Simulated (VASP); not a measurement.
# Band gap of Li2O at several levels of theory

How does the band gap of Li2O depend on the functional? The starting structure is a measured crystal structure from the Crystallography Open Database. Cell and atoms stay as given. Meshes and data sets differ where the inputs say so.

Method: Kohn-Sham DFT with plane waves and PAW; LDA, PBE, r2SCAN, TB-mBJ, HSE06, PBE0 and r2SCAN-EpsX, in VASP 6.6.1.

## 1. The starting structure

Symmetry: Fm-3m, No. 225, cubic system. Conventional cell: a = 4.620 Å, b = 4.620 Å, c = 4.620 Å, α = 90.00°, β = 90.00°, γ = 90.00°. O has 8 Li at 2.00 Å nearest. Li has 4 O at 2.00 Å nearest. Farther neighbours and most contacts between anions are not listed.

## 2. Bands with LDA

LDA, the lowest rung, knows the local density alone.

INCAR reads:

```
SYSTEM = Li2O
PREC = Accurate
ENCUT = 580
EDIFF = 1E-06
NELM = 100
ISMEAR = 0
SIGMA = 0.03
LREAL = .FALSE.
ALGO = Normal
GGA = CA
NBANDS = 19
LORBIT = 11
LWAVE = .FALSE.
LCHARG = .FALSE.
KPAR = 4
LASPH = .TRUE.
```

POSCAR reads:

```
Li2O
1.0
    0.0000000000      2.3100000000      2.3100000000
    2.3100000000      0.0000000000      2.3100000000
    2.3100000000      2.3100000000      0.0000000000
O Li
1 2
Direct
    0.0000000000      0.0000000000      0.0000000000
    0.7500000000      0.7500000000      0.7500000000
    0.2500000000      0.2500000000      0.2500000000
```

KPOINTS reads:

```
Automatic mesh
0
Gamma
8 8 8
0 0 0
```

KPOINTS_OPT reads:

```
Line mode
10
Line-mode
Reciprocal
  0.00000000   0.00000000   0.00000000 GAMMA
  0.50000000   0.00000000   0.50000000 X

  0.50000000   0.00000000   0.50000000 X
  0.50000000   0.25000000   0.75000000 W

  0.50000000   0.25000000   0.75000000 W
  0.37500000   0.37500000   0.75000000 K

  0.37500000   0.37500000   0.75000000 K
  0.00000000   0.00000000   0.00000000 GAMMA

  0.00000000   0.00000000   0.00000000 GAMMA
  0.50000000   0.50000000   0.50000000 L

  0.50000000   0.50000000   0.50000000 L
  0.62500000   0.25000000   0.62500000 U

  0.62500000   0.25000000   0.62500000 U
  0.50000000   0.25000000   0.75000000 W

  0.50000000   0.25000000   0.75000000 W
  0.50000000   0.50000000   0.50000000 L

  0.50000000   0.50000000   0.50000000 L
  0.37500000   0.37500000   0.75000000 K

  0.62500000   0.25000000   0.62500000 U
  0.50000000   0.00000000   0.50000000 X
```

Potentials, in the order of the species: O and Li_sv (LDA family, release 64).

Command:

```
> mpirun -np 4 vasp_std
```

The program printed:

```text
[banner, memory and clock lines left out]
running    4 mpi-ranks, on    1 nodes
 distrk:  each k-point on    1 cores,    4 groups
 distr:  one band on    1 cores,    1 groups

 POSCAR found type information on POSCAR O Li
 POSCAR found :  2 types and       3 ions
 LDA part: xc-table for (Slater(with rela. corr.)+CA(PZ))
 , standard interpolation
 POSCAR, INCAR and KPOINTS ok, starting setup
 FFT: planning ... GRIDC
 FFT: planning ... GRID_SOFT
 FFT: planning ... GRID
 WAVECAR not read
 entering main loop
       N       E                     dE             d eps       ncg     rms          rms(c)
DAV:   1     0.545921752377E+02    0.54592E+02   -0.55827E+03  1102   0.725E+02
DAV:   2    -0.122960779111E+02   -0.66888E+02   -0.63565E+02  1372   0.192E+02
DAV:   3    -0.173121681186E+02   -0.50161E+01   -0.49396E+01  1720   0.385E+01
DAV:   4    -0.174459128219E+02   -0.13374E+00   -0.13366E+00  1329   0.664E+00
DAV:   5    -0.174469318516E+02   -0.10190E-02   -0.10190E-02  1370   0.513E-01    0.722E+00
DAV:   6    -0.158056408086E+02    0.16413E+01   -0.65083E+00  1215   0.102E+01    0.288E+00
DAV:   7    -0.157398729297E+02    0.65768E-01   -0.18345E-01  1340   0.210E+00    0.145E+00
DAV:   8    -0.157129340056E+02    0.26939E-01   -0.89692E-02  1418   0.177E+00    0.495E-01
DAV:   9    -0.157102044227E+02    0.27296E-02   -0.37979E-03  1337   0.414E-01    0.171E-01
DAV:  10    -0.157100436035E+02    0.16082E-03   -0.56583E-04  1393   0.162E-01    0.353E-02
DAV:  11    -0.157100246950E+02    0.18909E-04   -0.60425E-05  1313   0.544E-02    0.931E-03
DAV:  12    -0.157100263983E+02   -0.17033E-05   -0.65423E-06  1776   0.174E-02    0.122E-02
DAV:  13    -0.157100247300E+02    0.16683E-05   -0.42486E-06  1213   0.134E-02    0.134E-03
DAV:  14    -0.157100247270E+02    0.30235E-08   -0.12109E-07   692   0.232E-03
   1 F= -.15710025E+02 E0= -.15710025E+02  d E =-.489318E-17
 Start KPOINTS_OPT (optional k-point list driver)
k-point batch [1-29\100]
       N       E                     dE             ncg
DAV:   1    -0.359625959229E+04   -0.17318E+05     1110
DAV:   2    -0.538049464414E+04   -0.17842E+04     1425
DAV:   3    -0.552511012814E+04   -0.14462E+03     1684
DAV:   4    -0.552873442428E+04   -0.36243E+01     1326
DAV:   5    -0.552877410947E+04   -0.39685E-01     1399
DAV:   6    -0.552877466394E+04   -0.55447E-03     1321
DAV:   7    -0.552877467030E+04   -0.63633E-05     1237
DAV:   8    -0.552877467042E+04   -0.11497E-06      866
[...]
k-point batch [88-100\100]
       N       E                     dE             ncg
DAV:   1     0.671969280062E+04   -0.94472E+04      494
DAV:   2     0.593718560231E+04   -0.78251E+03      655
DAV:   3     0.586861630709E+04   -0.68569E+02      760
DAV:   4     0.586713357764E+04   -0.14827E+01      593
DAV:   5     0.586711666640E+04   -0.16911E-01      614
DAV:   6     0.586711641908E+04   -0.24732E-03      617
DAV:   7     0.586711641540E+04   -0.36868E-05      590
DAV:   8     0.586711641533E+04   -0.64854E-07      395
```

Run time: 23 s. Hardware: 4 MPI ranks of AMD EPYC 7R43, shared host; peak memory 0.45 GiB.

The logs omit lines about the potential files and the build; timing stands in the text.

OUTCAR, selected parts (step 2):

```text
ion  position               nearest neighbor table
   1  0.000  0.000  0.000-   2 2.00   2 2.00   2 2.00   2 2.00   3 2.00   3 2.00   3 2.00   3 2.00

  LATTYP: Found a face centered cubic cell.
 ALAT       =     4.6200000000

 Subroutine GETGRP returns: Found 48 space group operations
 (whereof 48 operations were pure point group operations)

The static configuration has the point symmetry O_h .

 Found     29 irreducible k-points:

   k-points           NKPTS =     29   k-points in BZ     NKDIM =     29   number of bands    NBANDS=     19

   dimension x,y,z NGX =    28 NGY =   28 NGZ =   28
   dimension x,y,z NGXF=    56 NGYF=   56 NGZF=   56

   ENCUT  =  580.0 eV  42.63 Ry    6.53 a.u.   6.42  6.42  6.42*2*pi/ulx,y,z

   NELECT =      12.0000    total number of electrons

 k-points in reciprocal lattice and weights: Automatic mesh
   0.00000000  0.00000000  0.00000000       0.002
   0.12500000  0.00000000  0.00000000       0.016
   0.25000000  0.00000000  0.00000000       0.016
   0.37500000  0.00000000  0.00000000       0.016
   0.50000000  0.00000000  0.00000000       0.008
   0.12500000  0.12500000  0.00000000       0.012
   0.25000000  0.12500000  0.00000000       0.047
   0.37500000  0.12500000  0.00000000       0.047
   0.50000000  0.12500000  0.00000000       0.047
[...]
-0.37500000  0.50000000  0.12500000       0.023
  -0.25000000  0.50000000  0.25000000       0.012

 average (electrostatic) potential at core
       1 -72.1056       2 -63.3327       3 -63.3327

 E-fermi :   1.3112

 k-point     1 :       0.0000    0.0000    0.0000
  band No.  band energies     occupation
    ...
      2     -40.3790      2.00000
      3     -13.9582      2.00000
      4       1.1452      2.00000
      5       1.1452      2.00000
      6       1.1452      2.00000
      7       6.3987      0.00000
      8      12.7281      0.00000
      9      12.7281      0.00000
     10      12.7281      0.00000
     11      19.8627      0.00000
    ...

 k-point     2 :       0.1250    0.0000    0.0000
  band No.  band energies     occupation
    ...
      2     -40.3915      2.00000
      3     -13.9288      2.00000
      4       0.6286      2.00000
      5       1.0701      2.00000
      6       1.0701      2.00000
      7       6.8005      0.00000
      8      12.7725      0.00000
      9      12.9476      0.00000
     10      12.9476      0.00000
     11      18.5283      0.00000
    ...

 k-point     3 :       0.2500    0.0000    0.0000
  band No.  band energies     occupation
    ...
      2     -40.4263      2.00000
      3     -13.8540      2.00000
      4      -0.4258      2.00000
      5       0.9003      2.00000
      6       0.9003      2.00000
      7       7.7671      0.00000
      8      12.6138      0.00000
      9      13.2253      0.00000
     10      13.2253      0.00000
     11      17.6517      0.00000
    ...

  Total       -1.0522125     -1.0522125     -1.0522125     -0.0000000     -0.0000000     -0.0000000
  in kB      -68.3829900    -68.3829900    -68.3829900     -0.0000000     -0.0000000     -0.0000000
  external PRESSURE =     -68.3829900 kB  Pullay stress =       0.0000000 kB

  energy-cutoff  :      580.00
  volume of cell :       24.65
      direct lattice vectors                 reciprocal lattice vectors
     0.000000000  2.310000000  2.310000000    -0.216450216  0.216450216  0.216450216
     2.310000000  0.000000000  2.310000000     0.216450216 -0.216450216  0.216450216
     2.310000000  2.310000000  0.000000000     0.216450216  0.216450216 -0.216450216

 POSITION                                       TOTAL-FORCE (eV/Angst)
 -----------------------------------------------------------------------------------
      0.00000      0.00000      0.00000        -0.000000      0.000000     -0.000000
      3.46500      3.46500      3.46500        -0.000000     -0.000000     -0.000000
      1.15500      1.15500      1.15500         0.000000     -0.000000      0.000000
 -----------------------------------------------------------------------------------
    total drift:                                0.000000      0.000000      0.000000

  FREE ENERGIE OF THE ION-ELECTRON SYSTEM (eV)
  ---------------------------------------------------
  free  energy   TOTEN  =       -15.7100247270 eV

  energy  without entropy=      -15.7100247270  energy(sigma->0) =      -15.71002473

 total charge
# of ion       s       p       d       tot
------------------------------------------
    1        1.520   3.477   0.000   4.996
    2        2.035   0.106   0.000   2.141
    3        2.035   0.106   0.000   2.141
--------------------------------------------------
tot          5.589   3.689   0.000   9.278

[... 3 further parts left out ...]
```

At this level the cell is under a tension of 6.8 GPa, so at these settings it is away from equilibrium.

LDA gives a least gap of 4.795 eV, and a least direct gap of 5.253 eV.

## 3. Bands with PBE

PBE, the usual starting point, adds the gradient of the density.

INCAR, as its differences from that of step 2:

```diff
@@ -9,3 +9,3 @@
 ALGO = Normal
-GGA = CA
+GGA = PE
 NBANDS = 19
```

POSCAR is that of step 2.

KPOINTS is that of step 2.

KPOINTS_OPT is that of step 2.

PAW data sets: O and Li_sv (PBE family, release 64).

Command:

```
> mpirun -np 4 vasp_std
```

The program printed:

```text
[banner, memory and clock lines left out]
running    4 mpi-ranks, on    1 nodes
[...]
LDA part: xc-table for (Slater+PW92), standard interpolation
 POSCAR, INCAR and KPOINTS ok, starting setup
[...]
entering main loop
       N       E                     dE             d eps       ncg     rms          rms(c)
DAV:   1     0.564526643233E+02    0.56453E+02   -0.55841E+03  1102   0.732E+02
DAV:   2    -0.109340246055E+02   -0.67387E+02   -0.64011E+02  1385   0.194E+02
DAV:   3    -0.160187469170E+02   -0.50847E+01   -0.50188E+01  1734   0.388E+01
DAV:   4    -0.161253654716E+02   -0.10662E+00   -0.10656E+00  1319   0.641E+00
[...]
DAV:  11    -0.143488869531E+02    0.31307E-04   -0.51050E-05  1383   0.574E-02    0.167E-02
DAV:  12    -0.143488914134E+02   -0.44603E-05   -0.71736E-06  1331   0.212E-02    0.805E-03
DAV:  13    -0.143488904983E+02    0.91509E-06   -0.44661E-06  1281   0.136E-02
   1 F= -.14348890E+02 E0= -.14348890E+02  d E =-.172530E-61
 Start KPOINTS_OPT (optional k-point list driver)
k-point batch [1-29\100]
       N       E                     dE             ncg
DAV:   1    -0.366309824963E+04   -0.17385E+05     1110
DAV:   2    -0.545660906286E+04   -0.17935E+04     1422
DAV:   3    -0.560276847491E+04   -0.14616E+03     1697
DAV:   4    -0.560655460882E+04   -0.37861E+01     1351
DAV:   5    -0.560658764862E+04   -0.33040E-01     1391
DAV:   6    -0.560658808155E+04   -0.43293E-03     1335
DAV:   7    -0.560658808610E+04   -0.45475E-05     1255
DAV:   8    -0.560658808619E+04   -0.88432E-07      870
[...]
k-point batch [88-100\100]
       N       E                     dE             ncg
DAV:   1     0.669033825445E+04   -0.94765E+04      494
DAV:   2     0.590368416545E+04   -0.78665E+03      655
DAV:   3     0.583415874802E+04   -0.69525E+02      752
DAV:   4     0.583261504131E+04   -0.15437E+01      598
DAV:   5     0.583259680901E+04   -0.18232E-01      611
DAV:   6     0.583259653663E+04   -0.27238E-03      609
DAV:   7     0.583259653229E+04   -0.43383E-05      598
DAV:   8     0.583259653221E+04   -0.77152E-07      393
```

The job ended after 19 s (4 MPI ranks; peak memory 0.52 GiB).

From OUTCAR (step 3):

```text
  Total        0.0201214      0.0201214      0.0201214      0.0000000      0.0000000      0.0000000
  in kB        1.3076855      1.3076855      1.3076855      0.0000000      0.0000000      0.0000000
  external PRESSURE =       1.3076855 kB  Pullay stress =       0.0000000 kB

 POSITION                                       TOTAL-FORCE (eV/Angst)
 -----------------------------------------------------------------------------------
      0.00000      0.00000      0.00000         0.000000     -0.000000      0.000000
      3.46500      3.46500      3.46500         0.000000      0.000000      0.000000
      1.15500      1.15500      1.15500        -0.000000     -0.000000     -0.000000
 -----------------------------------------------------------------------------------
    total drift:                                0.000000      0.000000      0.000000

  FREE ENERGIE OF THE ION-ELECTRON SYSTEM (eV)
  ---------------------------------------------------
  free  energy   TOTEN  =       -14.3488904983 eV

  energy  without entropy=      -14.3488904983  energy(sigma->0) =      -14.34889050

[... 2 parts as in an earlier step ...]

[... 1 further part left out ...]
[key lines of the parts left out:]
E-fermi :   1.6841
```

PBE gives a least gap of 4.972 eV, and a least direct gap of 5.274 eV. The least gap is +0.178 eV from that of LDA.

## 4. Bands with r2SCAN

r2SCAN adds the kinetic-energy density, costs more than a GGA and is run with LASPH.

INCAR, as its differences from that of step 3:

```diff
@@ -9,3 +9,4 @@
 ALGO = Normal
-GGA = PE
+METAGGA = R2SCAN
+LASPH = .TRUE.
 NBANDS = 19
@@ -15,2 +16 @@
 KPAR = 4
-LASPH = .TRUE.
```

POSCAR is that of step 3.

KPOINTS is that of step 3.

KPOINTS_OPT is that of step 3.

Command:

```
> mpirun -np 4 vasp_std
```

The program printed:

```text
[banner, memory and clock lines left out]
running    4 mpi-ranks, on    1 nodes
[...]
|                                                                             |
|               ----> ADVICE to this user running VASP <----                  |
|                                                                             |
|     You enforced a specific xc type in the INCAR file but a different       |
|     [... a line on the potential file left out ...]
|     I HOPE YOU KNOW WHAT YOU ARE DOING!                                     |
|                                                                             |

 LDA part: xc-table for (None), standard interpolation
 POSCAR, INCAR and KPOINTS ok, starting setup
[...]
entering main loop
       N       E                     dE             d eps       ncg     rms          rms(c)
DAV:   1     0.537654587154E+02    0.53765E+02   -0.57427E+03  1102   0.753E+02
DAV:   2    -0.158487335652E+02   -0.69614E+02   -0.66078E+02  1387   0.200E+02
[...]
DAV:  17    -0.168309381368E+02   -0.10520E-05   -0.78771E-09   662   0.589E-04    0.502E-05
DAV:  18    -0.168309386702E+02   -0.53341E-06   -0.55005E-10   617   0.140E-04
   1 F= -.16830939E+02 E0= -.16830939E+02  d E =-.851642E-55
 Start KPOINTS_OPT (optional k-point list driver)
k-point batch [1-29\100]
       N       E                     dE             ncg
DAV:   1    -0.392294917184E+04   -0.17645E+05     1110
DAV:   2    -0.578834498490E+04   -0.18654E+04     1384
DAV:   3    -0.594678982990E+04   -0.15844E+03     1802
DAV:   4    -0.595003275638E+04   -0.32429E+01     1341
DAV:   5    -0.595005929322E+04   -0.26537E-01     1420
DAV:   6    -0.595005958097E+04   -0.28774E-03     1370
DAV:   7    -0.595005958496E+04   -0.39956E-05     1220
DAV:   8    -0.595005958505E+04   -0.91964E-07      954
[...]
k-point batch [88-100\100]
       N       E                     dE             ncg
DAV:   1     0.657364273098E+04   -0.95932E+04      494
DAV:   2     0.575589691890E+04   -0.81775E+03      629
DAV:   3     0.567961133652E+04   -0.76286E+02      816
DAV:   4     0.567856317277E+04   -0.10482E+01      609
DAV:   5     0.567855366021E+04   -0.95126E-02      622
DAV:   6     0.567855351491E+04   -0.14530E-03      620
DAV:   7     0.567855351271E+04   -0.22001E-05      620
DAV:   8     0.567855351268E+04   -0.35313E-07      420
```

Elapsed: 82 s, on 4 MPI ranks; peak memory 0.52 GiB.

Parts of OUTCAR (step 4):

```text
  Total       -0.4467857     -0.4467857     -0.4467857      0.0000000      0.0000000      0.0000000
  in kB      -29.0364765    -29.0364765    -29.0364765      0.0000000      0.0000000      0.0000000
  external PRESSURE =     -29.0364765 kB  Pullay stress =       0.0000000 kB

 POSITION                                       TOTAL-FORCE (eV/Angst)
 -----------------------------------------------------------------------------------
      0.00000      0.00000      0.00000         0.000000      0.000000      0.000000
      3.46500      3.46500      3.46500        -0.000000     -0.000000     -0.000000
      1.15500      1.15500      1.15500         0.000000      0.000000      0.000000
 -----------------------------------------------------------------------------------
    total drift:                                0.000000      0.000000      0.000000

  FREE ENERGIE OF THE ION-ELECTRON SYSTEM (eV)
  ---------------------------------------------------
  free  energy   TOTEN  =       -16.8309386702 eV

  energy  without entropy=      -16.8309386702  energy(sigma->0) =      -16.83093867

[... 2 parts as in an earlier step ...]

[... 1 further part left out ...]
[key lines of the parts left out:]
E-fermi :   1.2571
```

r2SCAN gives a least gap of 5.666 eV, and a least direct gap of 6.085 eV. The least gap is +0.871 eV from that of LDA.

[end of part 1 of 2]

[Lines on the potential files, build, host, timing and source positions are cut from VASP's logs without a mark.]

[Logs are printed without paths, hosts, clocks, repeated set-up lines and the standing remarks that a program may print on its own settings, such as how far it seeks lower states.]

[Hosts, paths, dates, database ids (printed as entryN), source tags and the programs' standing remarks are cut or masked in the printed files.]
